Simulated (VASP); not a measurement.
# SrIr2 (Fd-3m) in VASP: a series of runs, part 2 of 2

VASP 6.6.1.

## (4) Single point, PBEsol

This run uses another cell than the first one, of 18.57 Å³/atom.

INCAR reads:

```
PREC = Accurate
ENCUT = 520
EDIFF = 1E-6
ISMEAR = 0
SIGMA = 0.1
LREAL = False
LASPH = True
NELM = 100
ALGO = Fast
ISIF = 2
LWAVE = False
LCHARG = False
GGA = PS
NBANDS = 37
```

KPOINTS reads:

```
regular mesh
0
Gamma
  8 8 8
```

POSCAR reads:

```
SrIr2
1.0
    0.0000000000      3.8195554108      3.8195554108
    3.8195554108      0.0000000000      3.8195554108
    3.8195554108      3.8195554108      0.0000000000
Sr Ir
2 4
Direct
    0.0000000000      0.0000000000      0.0000000000
    0.2500000000      0.2500000000      0.2500000000
    0.6250000000      0.6250000000      0.6250000000
    0.1250000000      0.6250000000      0.6250000000
    0.6250000000      0.6250000000      0.1250000000
    0.6250000000      0.1250000000      0.6250000000
```

Potentials or basis: VASP PAW PBE potentials, release 64 (Sr_sv, Ir).

Command:

```console
$ cat potpaw_PBE.64/Sr_sv/POTCAR potpaw_PBE.64/Ir/POTCAR > POTCAR
$ mpirun -np 1 vasp_std > vasp.out
```

OUTCAR:

```text
PREC = Accurate
   ENCUT = 520
   EDIFF = 1E-6
   ISMEAR = 0
   LREAL = False
   LASPH = True
   NELM = 100
   ISIF = 2
   GGA = PS

 ion  position               nearest neighbor table
   1  0.000  0.000  0.000-   3 3.17   5 3.17   6 3.17   3 3.17   4 3.17   5 3.17   3 3.17   4 3.17
                             6 3.17   4 3.17   5 3.17   6 3.17   2 3.31   2 3.31   2 3.31   2 3.31
   2  0.250  0.250  0.250-   4 3.17   5 3.17   6 3.17   3 3.17   4 3.17   6 3.17   3 3.17   4 3.17
                             5 3.17   3 3.17   5 3.17   6 3.17   1 3.31   1 3.31   1 3.31   1 3.31
   3  0.625  0.625  0.625-   4 2.70   5 2.70   6 2.70   5 2.70   6 2.70   4 2.70   1 3.17   2 3.17
                             1 3.17   2 3.17   1 3.17   2 3.17
   4  0.125  0.625  0.625-   3 2.70   5 2.70   6 2.70   3 2.70   5 2.70   6 2.70   2 3.17   1 3.17
                             1 3.17   2 3.17   2 3.17   1 3.17
   5  0.625  0.625  0.125-   3 2.70   3 2.70   4 2.70   6 2.70   6 2.70   4 2.70   1 3.17   2 3.17
                             1 3.17   2 3.17   1 3.17   2 3.17
   6  0.625  0.125  0.625-   3 2.70   5 2.70   3 2.70   4 2.70   5 2.70   4 2.70   2 3.17   1 3.17
                             2 3.17   2 3.17   1 3.17   1 3.17

  LATTYP: Found a face centered cubic cell.
 ALAT       =     7.6391108216

  Lattice vectors:

[... 190 lines left out ...]

 val. band max:        6.0926107011   @ k =   0.5000   0.1250   0.0000
 cond. band min:       6.1271183979   @ k =   0.5000   0.0000   0.0000
 fundamental gap:      0.0345076968
 Fermi energy:         6.1016716072

 k-point     1 :       0.0000    0.0000    0.0000
  band No.  band energies     occupation
      1     -27.7842      2.00000
      2     -27.5487      2.00000
      3     -10.2450      2.00000
      4     -10.2450      2.00000
      5     -10.2450      2.00000
      6      -9.6589      2.00000
[... 949 lines left out ...]
     36      10.2553      0.00000
     37      11.1087      0.00000

 [... further k-points ...]
[... 5 lines left out ...]
  --------------------------------------------------------------------------------------
  -------------------------------------------------------------------------------------
  Total        0.4204395      0.4204395      0.4204395      0.0000000      0.0000000      0.0000000
  in kB        6.0442947      6.0442947      6.0442947      0.0000000      0.0000000      0.0000000
  external PRESSURE =       6.0442947 kB  Pullay stress =       0.0000000 kB

 VOLUME and BASIS-vectors are now :
 -----------------------------------------------------------------------------
  energy-cutoff  :      520.00
  volume of cell :      111.45
      direct lattice vectors                 reciprocal lattice vectors
     0.000000000  3.819555411  3.819555411    -0.130905288  0.130905288  0.130905288
     3.819555411  0.000000000  3.819555411     0.130905288 -0.130905288  0.130905288
     3.819555411  3.819555411  0.000000000     0.130905288  0.130905288 -0.130905288

 POSITION                                       TOTAL-FORCE (eV/Angst)
 -----------------------------------------------------------------------------------
      0.00000      0.00000      0.00000         0.000000      0.000000      0.000000
      1.90978      1.90978      1.90978        -0.000000     -0.000000     -0.000000
      4.77444      4.77444      4.77444        -0.000000      0.000000     -0.000000
      4.77444      2.86467      2.86467        -0.000000      0.000000     -0.000000
      2.86467      2.86467      4.77444        -0.000000      0.000000     -0.000000
      2.86467      4.77444      2.86467        -0.000000      0.000000     -0.000000
 -----------------------------------------------------------------------------------
    total drift:                                0.000000      0.000000      0.000000

  FREE ENERGIE OF THE ION-ELECTRON SYSTEM (eV)
  ---------------------------------------------------
  free  energy   TOTEN  =       -44.3539926744 eV

  energy  without entropy=      -44.3199923144  energy(sigma->0) =      -44.33699249
```

Run time: 5.2 min. Hardware: 1 thread of Intel Xeon 8259CL, shared host; peak memory 0.3 GiB.

Results:

```
Free energy            : -44.3540 eV
Pressure               : 0.6 GPa
Band gap on the k mesh : zero (bands 28 and 29 overlap by 1.01 eV)
```

Levels at points of the mesh, in eV from the Fermi level:
```
           k point  band 24  band 25  band 26  band 27  band 28  band 29  band 30  band 31  band 32  band 33
(0.00, 0.00, 0.00)    -0.26    -0.18    -0.18     0.83     0.83     1.26     1.40     1.40     1.40     2.34
(0.50, 0.00, 0.00)    -1.71    -0.42    -0.42    -0.37     0.03     0.03     1.93     2.34     2.60     2.60
(0.50, 0.50, 0.00)    -2.04    -1.60    -1.60    -0.30    -0.30    -0.18    -0.18     1.92     1.92     4.08
```

Caveat: the PAW data sets were made with another functional, which shifts forces and pressure a little; spin-orbit coupling is left out, which moves the levels of the heavy elements.

## (5) Overview

```csv
task,cell,cutoff (eV),smearing,gap on the mesh (eV),pressure (GPa)
single point,"a = 5.406 Å, angles 60.0°, 6 atoms",500,fermi-dirac 0.15 eV,none,0.6
relaxation of cell and atoms,"relaxed from a = 5.402 Å, angles 60.0°, 6 atoms",500,fermi-dirac 0.15 eV,none,0.0
single point,"a = 5.402 Å, angles 60.0°, 6 atoms",520,gaussian 0.1 eV,none,0.6
```

Alike in all rows: level PBEsol; potentials or basis VASP PAW PBE potentials, release 64 (Sr_sv, Ir); no spin polarisation; k mesh 8 × 8 × 8.

Caveats: the PAW data sets were made with another functional, which shifts forces and pressure a little; spin-orbit coupling is left out, which moves the levels of the heavy elements.

Total energies depend on the potentials used, so only differences within one code and one set of settings carry meaning.
